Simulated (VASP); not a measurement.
# Y3Sn (Fm-3m) in VASP: single point with r2SCAN

Aim: the single point of Y3Sn with r2SCAN.

Everything below comes from runs of VASP 6.6.1. Logs are shortened: lines on timing, memory, paths and dates and some standing lists are left out, and cuts for length are marked.

**1. The structure**

The structure is cubic, space group Fm-3m (No. 225). The conventional cell has a = 7.692 Å, b = 7.692 Å, c = 7.692 Å, α = 90.00°, β = 90.00°, γ = 90.00°. Around Y (site symmetry m-3m) lie 8 Y at 3.33 Å. Y (site symmetry -43m) has 4 Y at 3.33 Å and 4 Sn at 3.33 Å as nearest neighbours. Sn (site symmetry m-3m) has 8 Y at 3.33 Å as nearest neighbours.

The cell comes from a database or a generator and needn't be the stable form of this composition.

**2. Single point, r2SCAN**

File POSCAR:

```
Y3Sn
1.0
    0.0000000000      3.8460590000      3.8460590000
    3.8460590000      0.0000000000      3.8460590000
    3.8460590000      3.8460590000      0.0000000000
Y Sn
3 1
Direct
    0.0000000000      0.0000000000      0.0000000000
    0.2500000000      0.2500000000      0.2500000000
    0.7500000000      0.7500000000      0.7500000000
    0.5000000000      0.5000000000      0.5000000000
```

File INCAR.step1:

```
  PREC = Accurate
  ENCUT = 520
  ISMEAR = 0
  SIGMA = 0.05
  LREAL = F
  LASPH = T
  NELM = 100
  NBANDS = 32
  GGA = PE
  ALGO = Normal
  EDIFF = 1E-4
  LWAVE = T
  LCHARG = F
```

File INCAR.step2:

```
  PREC = Accurate
  ENCUT = 520
  EDIFF = 1E-7
  ISMEAR = 0
  SIGMA = 0.05
  LREAL = F
  LASPH = T
  NELM = 100
  ALGO = Normal
  ISIF = 2
  LWAVE = F
  LCHARG = F
  METAGGA = R2SCAN
  LMIXTAU = T
  NBANDS = 32
  ISTART = 1
```

File KPOINTS:

```
Automatic mesh
0
Gamma
  5 5 5
```

Potentials or basis: VASP PAW PBE potentials, release 64 (Y_sv, Sn_d).

Started as:

```bash
$ cat potpaw_PBE.64/Y_sv/POTCAR potpaw_PBE.64/Sn_d/POTCAR > POTCAR
$ cp INCAR.step1 INCAR
$ mpirun -np 1 vasp_std > vasp.out
$ cp INCAR.step2 INCAR
$ mpirun -np 1 vasp_std > vasp.out
```

OUTCAR:

```text
PREC = Accurate
   ENCUT = 520
   EDIFF = 1E-7
   ISMEAR = 0
   LREAL = F
   LASPH = T
   NELM = 100
   ISIF = 2
   METAGGA = R2SCAN
   ISTART = 1

 ion  position               nearest neighbor table
   1  0.000  0.000  0.000-   3 3.33   3 3.33   3 3.33   2 3.33   3 3.33   2 3.33   2 3.33   2 3.33
                             4 3.85   4 3.85   4 3.85   4 3.85   4 3.85   4 3.85
   2  0.250  0.250  0.250-   1 3.33   1 3.33   1 3.33   1 3.33   4 3.33   4 3.33   4 3.33   4 3.33
                             3 3.85   3 3.85   3 3.85   3 3.85   3 3.85   3 3.85
   3  0.750  0.750  0.750-   4 3.33   4 3.33   4 3.33   1 3.33   4 3.33   1 3.33   1 3.33   1 3.33
                             2 3.85   2 3.85   2 3.85   2 3.85   2 3.85   2 3.85
   4  0.500  0.500  0.500-   2 3.33   2 3.33   2 3.33   2 3.33   3 3.33   3 3.33   3 3.33   3 3.33
                             1 3.85   1 3.85   1 3.85   1 3.85   1 3.85   1 3.85

  LATTYP: Found a face centered cubic cell.
 ALAT       =     7.6921180000

  Lattice vectors:

 A1 = (   0.0000000000,   3.8460590000,   3.8460590000)
 A2 = (   3.8460590000,   0.0000000000,   3.8460590000)
 A3 = (   3.8460590000,   3.8460590000,   0.0000000000)

Analysis of symmetry for initial positions (statically):
=====================================================================
 Subroutine PRICEL returns:
 Original cell was already a primitive cell.

 Routine SETGRP: Setting up the symmetry group for a
 face centered cubic supercell.

 Subroutine GETGRP returns: Found 48 space group operations
 (whereof 48 operations were pure point group operations)
 out of a pool of 48 trial point group operations.

The static configuration has the point symmetry O_h .

Analysis of symmetry for dynamics (positions and initial velocities):
=====================================================================
 Subroutine PRICEL returns:
 Original cell was already a primitive cell.

 Routine SETGRP: Setting up the symmetry group for a
 face centered cubic supercell.

 Subroutine GETGRP returns: Found 48 space group operations
 (whereof 48 operations were pure point group operations)
 out of a pool of 48 trial point group operations.

The dynamic configuration has the point symmetry O_h .

 Subroutine INISYM returns: Found 48 space group operations
 (whereof 48 operations are pure point group operations),
 and found     1 'primitive' translations

----------------------------------------------------------------------------------------

                                     Primitive cell

  volume of cell :     113.7831

  direct lattice vectors                    reciprocal lattice vectors
     0.000000000  3.846059000  3.846059000    -0.130003206  0.130003206  0.130003206
     3.846059000  0.000000000  3.846059000     0.130003206 -0.130003206  0.130003206
     3.846059000  3.846059000  0.000000000     0.130003206  0.130003206 -0.130003206

  length of vectors
     5.439148799  5.439148799  5.439148799     0.225172158  0.225172158  0.225172158

  position of ions in fractional coordinates (direct lattice)
     0.000000000  0.000000000  0.000000000
     0.250000000  0.250000000  0.250000000
     0.750000000  0.750000000  0.750000000
     0.500000000  0.500000000  0.500000000

  ion indices of the primitive-cell ions
   primitive index   ion index
                 1           1
                 2           2
                 3           3
                 4           4

----------------------------------------------------------------------------------------

 KPOINTS: Automatic mesh

Automatic generation of k-mesh.
 Grid dimensions read from file:
 generate k-points for:    5    5    5

 Generating k-lattice:

  Cartesian coordinates                     Fractional coordinates (reciprocal lattice)
    -0.026000641  0.026000641  0.026000641     0.200000000  0.000000000  0.000000000
     0.026000641 -0.026000641  0.026000641     0.000000000  0.200000000  0.000000000
     0.026000641  0.026000641 -0.026000641     0.000000000  0.000000000  0.200000000

  Length of vectors
     0.045034432  0.045034432  0.045034432

  Shift w.r.t. Gamma in fractional coordinates (k-lattice)
     0.000000000  0.000000000  0.000000000

 Subroutine IBZKPT returns following result:
 ===========================================

 Found     10 irreducible k-points:

 Following reciprocal coordinates:
            Coordinates               Weight
  0.000000  0.000000  0.000000      1.000000
  0.200000  0.000000  0.000000      8.000000
  0.400000  0.000000  0.000000      8.000000
  0.200000  0.200000  0.000000      6.000000
  0.400000  0.200000  0.000000     24.000000
 -0.400000  0.200000  0.000000     24.000000
 -0.200000  0.200000  0.000000     12.000000
  0.400000  0.400000  0.000000      6.000000
 -0.400000  0.400000  0.000000     12.000000
 -0.400000  0.400000  0.200000     24.000000
   k-points           NKPTS =     10   k-points in BZ     NKDIM =     10   number of bands    NBANDS=     32
   number of dos      NEDOS =    301   number of ions     NIONS =      4
   total plane-waves  NPLWV =  64000
   dimension x,y,z NGX =    40 NGY =   40 NGZ =   40
   dimension x,y,z NGXF=    80 NGYF=   80 NGZF=   80
   ions per type =               3   1
   NGX,Y,Z   is equivalent  to a cutoff of  12.23, 12.23, 12.23 a.u.
   NGXF,Y,Z  is equivalent  to a cutoff of  24.45, 24.45, 24.45 a.u.
 SYSTEM =  unknown system
   PREC   = accura    normal or accurate (medium, high low for compatibility)
   ISTART =      1    job   : 0-new  1-cont  2-samecut
   ICHARG =      0    charge: 1-file 2-atom 10-const
   ISPIN  =      1    spin polarized calculation?
   LNONCOLLINEAR =      F non collinear calculations
   LSORBIT =      F    spin-orbit coupling
   LASPH  =      T    aspherical Exc in radial PAW
   ENCUT  =  520.0 eV  38.22 Ry    6.18 a.u.  10.11 10.11 10.11*2*pi/ulx,y,z
   NELM   =    100;   NELMIN=  2; NELMDL=  0     # of ELM steps
   EDIFF  = 0.1E-06   stopping-criterion for ELM
   LREAL  =      F    real-space projection
   EDIFFG = 0.1E-05   stopping-criterion for IOM
   NSW    =      0    number of steps for IOM
   IBRION =     -1    ionic relax: 0-MD 1-quasi-New 2-CG
   NFREE  =      0    steps in history (QN), initial steepest desc. (CG)
   ISIF   =      2    stress and relaxation
   ISYM   =      2    0-nonsym 1-usesym 2-fastsym
   POTIM  = 0.5000    time-step for ionic-motion
   TEBEG  =    0.0;   TEEND  =   0.0 temperature during run
   PSTRESS=    0.0 pullay stress
   NELECT =      47.0000    total number of electrons
   NUPDOWN=      -1.0000    fix difference up-down
   EMIN   =  10.00;   EMAX   =-10.00  energy-range for DOS
   EFERMI =   0.00;   METHOD = LEGACY
   ISMEAR =     0;   SIGMA  =   0.05  broadening in eV -4-tet -1-fermi 0-gaus
   EFERMI_NEDOS =   21; number of points for ismear=-14 and -15
   IALGO  =     38    algorithm
   IMIX   =      4    mixing-type and parameters
     AMIX     =   0.40;   BMIX     =  1.00
     AMIX_MAG =   1.60;   BMIX_MAG =  1.00
  volume/ion in A,a.u.               =      28.45       191.96
  Fermi-wavevector in a.u.,A,eV,Ry     =   1.219218  2.303989 20.224972  1.486494
  Thomas-Fermi vector in A             =   2.354478
   LORBIT       =      0    0 simple, 1 ext, 2 COOP (PROOUT), +10 PAW based schemes
   METAGGA = R2SCAN    functional components
   LHFCALC =     F    Hartree Fock is set to
   AEXX    =    0.0000 exact exchange contribution
   IVDW    =     0    specifies the selected vdW correction
   LEPSILON=     F    determine dielectric tensor
   LRPA    =     F    only Hartree local field effects (RPA)
 non-spin polarized calculation
 Gauss-broadening in eV      SIGMA  =   0.05
  energy-cutoff  :      520.00
  volume of cell :      113.78
 maximum number of plane-waves:      3119
   NGX = 21   NGY = 21   NGZ = 21

 number of electron      46.9999992 magnetization

 Free energy of the ion-electron system (eV)
  ---------------------------------------------------
  ext. energy  EPLUGINS =         0.00000000
  ---------------------------------------------------
  free energy    TOTEN  =       -86.53592663 eV

  energy without entropy =      -86.52043829  energy(sigma->0) =      -86.52818246

 E-fermi :   4.9840     XC(G=0): -10.7854

 val. band max:        4.9626989873   @ k =   0.4000   0.0000   0.0000
 cond. band min:       5.0013259517   @ k =  -0.4000   0.4000   0.0000
 fundamental gap:      0.0386269643
 Fermi energy:         4.9839891534

 k-point     1 :       0.0000    0.0000    0.0000
  band No.  band energies     occupation
      1     -39.4989      2.00000
      2     -39.1885      2.00000
      3     -39.1790      2.00000
      4     -18.9722      2.00000
      5     -18.9722      2.00000
      6     -18.9722      2.00000
[... 24 lines left out ...]
     31       9.0762      0.00000
     32       9.0762      0.00000

 k-point     2 :       0.2000    0.0000    0.0000
  band No.  band energies     occupation
      1     -39.4936      2.00000
      2     -39.1911      2.00000
      3     -39.1819      2.00000
      4     -18.9957      2.00000
      5     -18.9957      2.00000
      6     -18.9934      2.00000
[... 24 lines left out ...]
     31       8.9886      0.00000
     32       8.9886      0.00000

 k-point     3 :       0.4000    0.0000    0.0000
  band No.  band energies     occupation
      1     -39.4847      2.00000
      2     -39.1943      2.00000
      3     -39.1878      2.00000
      4     -19.0273      2.00000
      5     -19.0273      2.00000
      6     -18.9943      2.00000
[... 24 lines left out ...]
     31       8.3958      0.00000
     32       8.3958      0.00000

 k-point     4 :       0.2000    0.2000    0.0000
  band No.  band energies     occupation
      1     -39.4918      2.00000
      2     -39.1923      2.00000
      3     -39.1826      2.00000
      4     -19.0263      2.00000
      5     -19.0263      2.00000
      6     -18.9548      2.00000
[... 164 lines left out ...]
     31       8.5612      0.00000
     32       9.2569      0.00000

 k-point     9 :      -0.4000    0.4000    0.0000
  band No.  band energies     occupation
      1     -39.4781      2.00000
      2     -39.1978      2.00000
      3     -39.1911      2.00000
      4     -19.0868      2.00000
      5     -19.0826      2.00000
      6     -18.9238      2.00000
[... 24 lines left out ...]
     31       7.6680      0.00000
     32       8.7292      0.00000

 k-point    10 :      -0.4000    0.4000    0.2000
  band No.  band energies     occupation
      1     -39.4792      2.00000
      2     -39.1958      2.00000
      3     -39.1920      2.00000
      4     -19.0935      2.00000
      5     -19.0280      2.00000
      6     -18.9741      2.00000
[... 24 lines left out ...]
     31       8.0458      0.00000
     32       8.4428      0.00000

------------------------ aborting loop because EDIFF is reached ----------------------------------------

  FORCE on cell =-STRESS in cart. coord.  units (eV):
  Direction    XX          YY          ZZ          XY          YZ          ZX
  --------------------------------------------------------------------------------------
  -------------------------------------------------------------------------------------
  Total       -0.2916215     -0.2916215     -0.2916215      0.0000000      0.0000000      0.0000000
  in kB       -4.1063151     -4.1063151     -4.1063151      0.0000000      0.0000000      0.0000000
  external PRESSURE =      -4.1063151 kB  Pullay stress =       0.0000000 kB

 VOLUME and BASIS-vectors are now :
 -----------------------------------------------------------------------------
  energy-cutoff  :      520.00
  volume of cell :      113.78
      direct lattice vectors                 reciprocal lattice vectors
     0.000000000  3.846059000  3.846059000    -0.130003206  0.130003206  0.130003206
     3.846059000  0.000000000  3.846059000     0.130003206 -0.130003206  0.130003206
     3.846059000  3.846059000  0.000000000     0.130003206  0.130003206 -0.130003206

 POSITION                                       TOTAL-FORCE (eV/Angst)
 -----------------------------------------------------------------------------------
      0.00000      0.00000      0.00000         0.000000      0.000000      0.000000
      1.92303      1.92303      1.92303         0.000000      0.000000      0.000000
      5.76909      5.76909      5.76909        -0.000000     -0.000000     -0.000000
      3.84606      3.84606      3.84606         0.000000      0.000000      0.000000
 -----------------------------------------------------------------------------------
    total drift:                               -0.000000      0.000000      0.000000

  FREE ENERGIE OF THE ION-ELECTRON SYSTEM (eV)
  ---------------------------------------------------
  free  energy   TOTEN  =       -86.5359266257 eV

  energy  without entropy=      -86.5204382917  energy(sigma->0) =      -86.52818246
```

It took 1.9 min on 1 thread of Intel Xeon 6975P-C (Granite Rapids), shared host; peak memory 0.28 GiB.

Results:

| Item | Value |
| --- | --- |
| Free energy | -86.5359 eV |
| Pressure | -0.4 GPa |
| Band gap on the k mesh | none (metal or under the smearing width) |

Caveat: the PAW data sets were made with another functional, which shifts forces and pressure a little.
